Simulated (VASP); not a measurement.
# RbLuSe2 (P1) in VASP: single point with PBEsol

Aim: the single point of RbLuSe2 with PBEsol.

Program: VASP 6.6.1. These are calculated values, not measurements. Logs are shortened: lines on timing, memory, paths and dates and some standing lists are left out, and cuts for length are marked.

### 1 The cell of the first run

The typed cell holds 4 atoms: a = 8.224 Å, b = 8.224 Å, c = 8.224 Å, α = 29.08°, β = 29.08°, γ = 29.08°.

### 2 Single point, PBEsol

INCAR

```
SYSTEM = RbLuSe2
ALGO = Normal
EDIFF = 1E-6
ENCUT = 520
GGA = PS
ISIF = 2
ISMEAR = -1
LASPH = .True.
LCHARG = .True.
LELF = .True.
LREAL = .False.
LVHAR = .True.
LWAVE = .False.
NBANDS = 31
NELM = 80
PREC = Accurate
SIGMA = 0.08
```

KPOINTS

```
k-points
0
Gamma
  5 5 5
  0 0 0
```

POSCAR

```
RbLuSe2
1.0
    2.0647000000      1.1920551008      7.8713333333
   -2.0647000000      1.1920551008      7.8713333333
    0.0000000000     -2.3841102016      7.8713333333
Rb Lu Se
1 1 2
Direct
    0.0085806501     -0.0203731931      0.0136690993
    0.5040551426      0.5092868954      0.4923881222
    0.2460962876      0.2359509880      0.2155881525
    0.7356325174      0.7655220897      0.7864833619
```

Potentials or basis: VASP PAW PBE potentials, release 64 (Rb_sv, Lu, Se).

Launch:

```sh
$ cat potpaw_PBE.64/Rb_sv/POTCAR potpaw_PBE.64/Lu/POTCAR potpaw_PBE.64/Se/POTCAR > POTCAR
$ mpirun -np 1 vasp_std > vasp.out
```

OUTCAR:

```text
SYSTEM = RbLuSe2
   EDIFF = 1E-6
   ENCUT = 520
   GGA = PS
   ISIF = 2
   ISMEAR = -1
   LASPH = .True.
   LREAL = .False.
   NELM = 80
   PREC = Accurate

 ion  position               nearest neighbor table
   1  0.009  0.980  0.014-   4 3.19   4 3.31   3 3.32   4 3.34   3 3.37   3 3.46   2 4.53   2 4.57
                             2 4.58   2 4.63   2 4.64   2 4.67
   2  0.504  0.509  0.492-   3 2.80   3 2.81   4 2.84   3 2.86   4 2.95   4 3.02   1 4.53   1 4.57
                             1 4.58   1 4.63   1 4.64   1 4.67
   3  0.246  0.236  0.216-   2 2.80   2 2.81   2 2.86   1 3.32   1 3.37   1 3.46
   4  0.736  0.766  0.786-   2 2.84   2 2.95   2 3.02   1 3.19   1 3.31   1 3.34

  LATTYP: Found a trigonal (rhomboedric) cell.
 ALAT       =     8.2244677577
 COS(alpha) =     0.8739542211

  Lattice vectors:

 A1 = (   2.0647000000,   1.1920551008,   7.8713333333)
 A2 = (  -2.0647000000,   1.1920551008,   7.8713333333)
 A3 = (   0.0000000000,  -2.3841102016,   7.8713333333)

Analysis of symmetry for initial positions (statically):
=====================================================================
 Subroutine PRICEL returns:
 Original cell was already a primitive cell.

 Routine SETGRP: Setting up the symmetry group for a
 trigonal (rhombohedral) supercell.

 Subroutine GETGRP returns: Found  1 space group operations
 (whereof  1 operations were pure point group operations)
 out of a pool of 12 trial point group operations.

The static configuration has the point symmetry C_1 .

Analysis of symmetry for dynamics (positions and initial velocities):
=====================================================================
 Subroutine PRICEL returns:
 Original cell was already a primitive cell.

 Routine SETGRP: Setting up the symmetry group for a
 trigonal (rhombohedral) supercell.

 Subroutine GETGRP returns: Found  1 space group operations
 (whereof  1 operations were pure point group operations)
 out of a pool of 12 trial point group operations.

The dynamic configuration has the point symmetry C_1 .

 Subroutine INISYM returns: Found  1 space group operations
 (whereof  1 operations are pure point group operations),
 and found     1 'primitive' translations

----------------------------------------------------------------------------------------

                                     Primitive cell

  volume of cell :     116.2393

  direct lattice vectors                    reciprocal lattice vectors
     2.064700000  1.192055101  7.871333333     0.242165932  0.139814566  0.042347760
    -2.064700000  1.192055101  7.871333333    -0.242165932  0.139814566  0.042347760
[... 92 lines left out ...]
   NSW    =      0    number of steps for IOM
   IBRION =     -1    ionic relax: 0-MD 1-quasi-New 2-CG
   NFREE  =      0    steps in history (QN), initial steepest desc. (CG)
   ISIF   =      2    stress and relaxation
   ISYM   =      2    0-nonsym 1-usesym 2-fastsym
   POTIM  = 0.5000    time-step for ionic-motion
   TEBEG  =    0.0;   TEEND  =   0.0 temperature during run
   PSTRESS=    0.0 pullay stress
   NELECT =      46.0000    total number of electrons
   NUPDOWN=      -1.0000    fix difference up-down
   EMIN   =  10.00;   EMAX   =-10.00  energy-range for DOS
   EFERMI =   0.00;   METHOD = LEGACY
   ISMEAR =    -1;   SIGMA  =   0.08  broadening in eV -4-tet -1-fermi 0-gaus
   EFERMI_NEDOS =   21; number of points for ismear=-14 and -15
   IALGO  =     38    algorithm
   IMIX   =      4    mixing-type and parameters
     AMIX     =   0.40;   BMIX     =  1.00
     AMIX_MAG =   1.60;   BMIX_MAG =  1.00
  volume/ion in A,a.u.               =      29.06       196.11
  Fermi-wavevector in a.u.,A,eV,Ry     =   1.201923  2.271304 19.655220  1.444618
  Thomas-Fermi vector in A             =   2.337718
   LORBIT       =      0    0 simple, 1 ext, 2 COOP (PROOUT), +10 PAW based schemes
   GGA     = PS    functional components
   LHFCALC =     F    Hartree Fock is set to
   AEXX    =    0.0000 exact exchange contribution
   IVDW    =     0    specifies the selected vdW correction
   LEPSILON=     F    determine dielectric tensor
   LRPA    =     F    only Hartree local field effects (RPA)
 non-spin polarized calculation
  energy-cutoff  :      520.00
  volume of cell :      116.24
 maximum number of plane-waves:      3179
 NGX is ok and might be reduce to    64
   NGX = 31   NGY = 31   NGZ = 31

 number of electron      46.0000001 magnetization

 Free energy of the ion-electron system (eV)
  ---------------------------------------------------
  ext. energy  EPLUGINS =         0.00000000
  ---------------------------------------------------
  free energy    TOTEN  =       -20.24810404 eV

  energy without entropy =      -20.24810072  energy(sigma->0) =      -20.24810238

 E-fermi :   2.4131     XC(G=0):  -9.2648

 val. band max:        1.5811957786   @ k =   0.0000   0.0000   0.0000
 cond. band min:       3.2965692661   @ k =  -0.4000  -0.4000   0.2000
 fundamental gap:      1.7153734875
 Fermi energy:         2.4131454773

 k-point     1 :       0.0000    0.0000    0.0000
  band No.  band energies     occupation
      1     -54.2380      2.00000
      2     -24.9103      2.00000
      3     -24.8655      2.00000
      4     -24.8416      2.00000
      5     -24.6108      2.00000
      6     -10.6471      2.00000
[... 805 lines left out ...]
     30       7.1860      0.00000
     31       7.4844      0.00000

 [... further k-points ...]

------------------------ aborting loop because EDIFF is reached ----------------------------------------

  FORCE on cell =-STRESS in cart. coord.  units (eV):
  Direction    XX          YY          ZZ          XY          YZ          ZX
  --------------------------------------------------------------------------------------
  -------------------------------------------------------------------------------------
  Total       -0.9543274     -1.0079445     -1.2646663      0.0446109     -0.4314176     -0.1545922
  in kB      -13.1539185    -13.8929462    -17.4314571      0.6148919     -5.9464204     -2.1308126
  external PRESSURE =     -14.8261073 kB  Pullay stress =       0.0000000 kB

 VOLUME and BASIS-vectors are now :
 -----------------------------------------------------------------------------
  energy-cutoff  :      520.00
  volume of cell :      116.24
      direct lattice vectors                 reciprocal lattice vectors
     2.064700000  1.192055101  7.871333333     0.242165932  0.139814566  0.042347760
    -2.064700000  1.192055101  7.871333333    -0.242165932  0.139814566  0.042347760
     0.000000000 -2.384110202  7.871333333     0.000000000 -0.279629132  0.042347760

 POSITION                                       TOTAL-FORCE (eV/Angst)
 -----------------------------------------------------------------------------------
     -2.00492      1.14541      7.88610        -0.147431      0.016321     -0.044553
     -0.01080      0.03405     11.85210         0.047201     -0.052313     -0.790194
      0.02095      0.06064      5.49132        -0.107134     -0.251139     -0.277395
     -0.06171     -0.08560     18.00676         0.207364      0.287131      1.112143
 -----------------------------------------------------------------------------------
    total drift:                               -0.000007     -0.000032     -0.000479

  FREE ENERGIE OF THE ION-ELECTRON SYSTEM (eV)
  ---------------------------------------------------
  free  energy   TOTEN  =       -20.2481040449 eV

  energy  without entropy=      -20.2481007206  energy(sigma->0) =      -20.24810238
```

stdout:

```text
POSCAR found type information on POSCAR RbLuSe
 POSCAR found :  3 types and       4 ions
 scaLAPACK will be used
 -----------------------------------------------------------------------------
|                                                                             |
|                                                                             |
|     You enforced a specific xc type in the INCAR file but a different       |
|     I HOPE YOU KNOW WHAT YOU ARE DOING!                                     |
|                                                                             |
 -----------------------------------------------------------------------------

 LDA part: xc-table for (Slater+PW92), standard interpolation
 POSCAR, INCAR and KPOINTS ok, starting setup
 FFT: planning ... GRIDC
 FFT: planning ... GRID_SOFT
 FFT: planning ... GRID
 WAVECAR not read
 entering main loop
```

It took 13 min on 1 thread of Intel Xeon Platinum 8488C (Sapphire Rapids), shared host; peak memory 0.72 GiB.

Results:

| Property | Result |
| --- | --- |
| Free energy | -20.2481 eV |
| Pressure | -1.5 GPa |
| Largest force | 1.167 eV/Å |
| Band gap on the k mesh | 1.72 eV (least direct gap 2.46 eV) |

Forces on the atoms (eV/Å):
```
Rb  -0.147  0.016 -0.045
Lu   0.047 -0.052 -0.790
Se  -0.107 -0.251 -0.277
Se   0.207  0.287  1.112
```

Stress tensor (GPa, compression positive):
```
-1.32  0.06 -0.21
 0.06 -1.39 -0.59
-0.21 -0.59 -1.74
```

Caveat: the PAW data sets were made with another functional, which shifts forces and pressure a little; spin-orbit coupling is left out, which moves the levels of the heavy elements; an odd mesh through Γ misses points on the zone boundary, where band edges can lie.
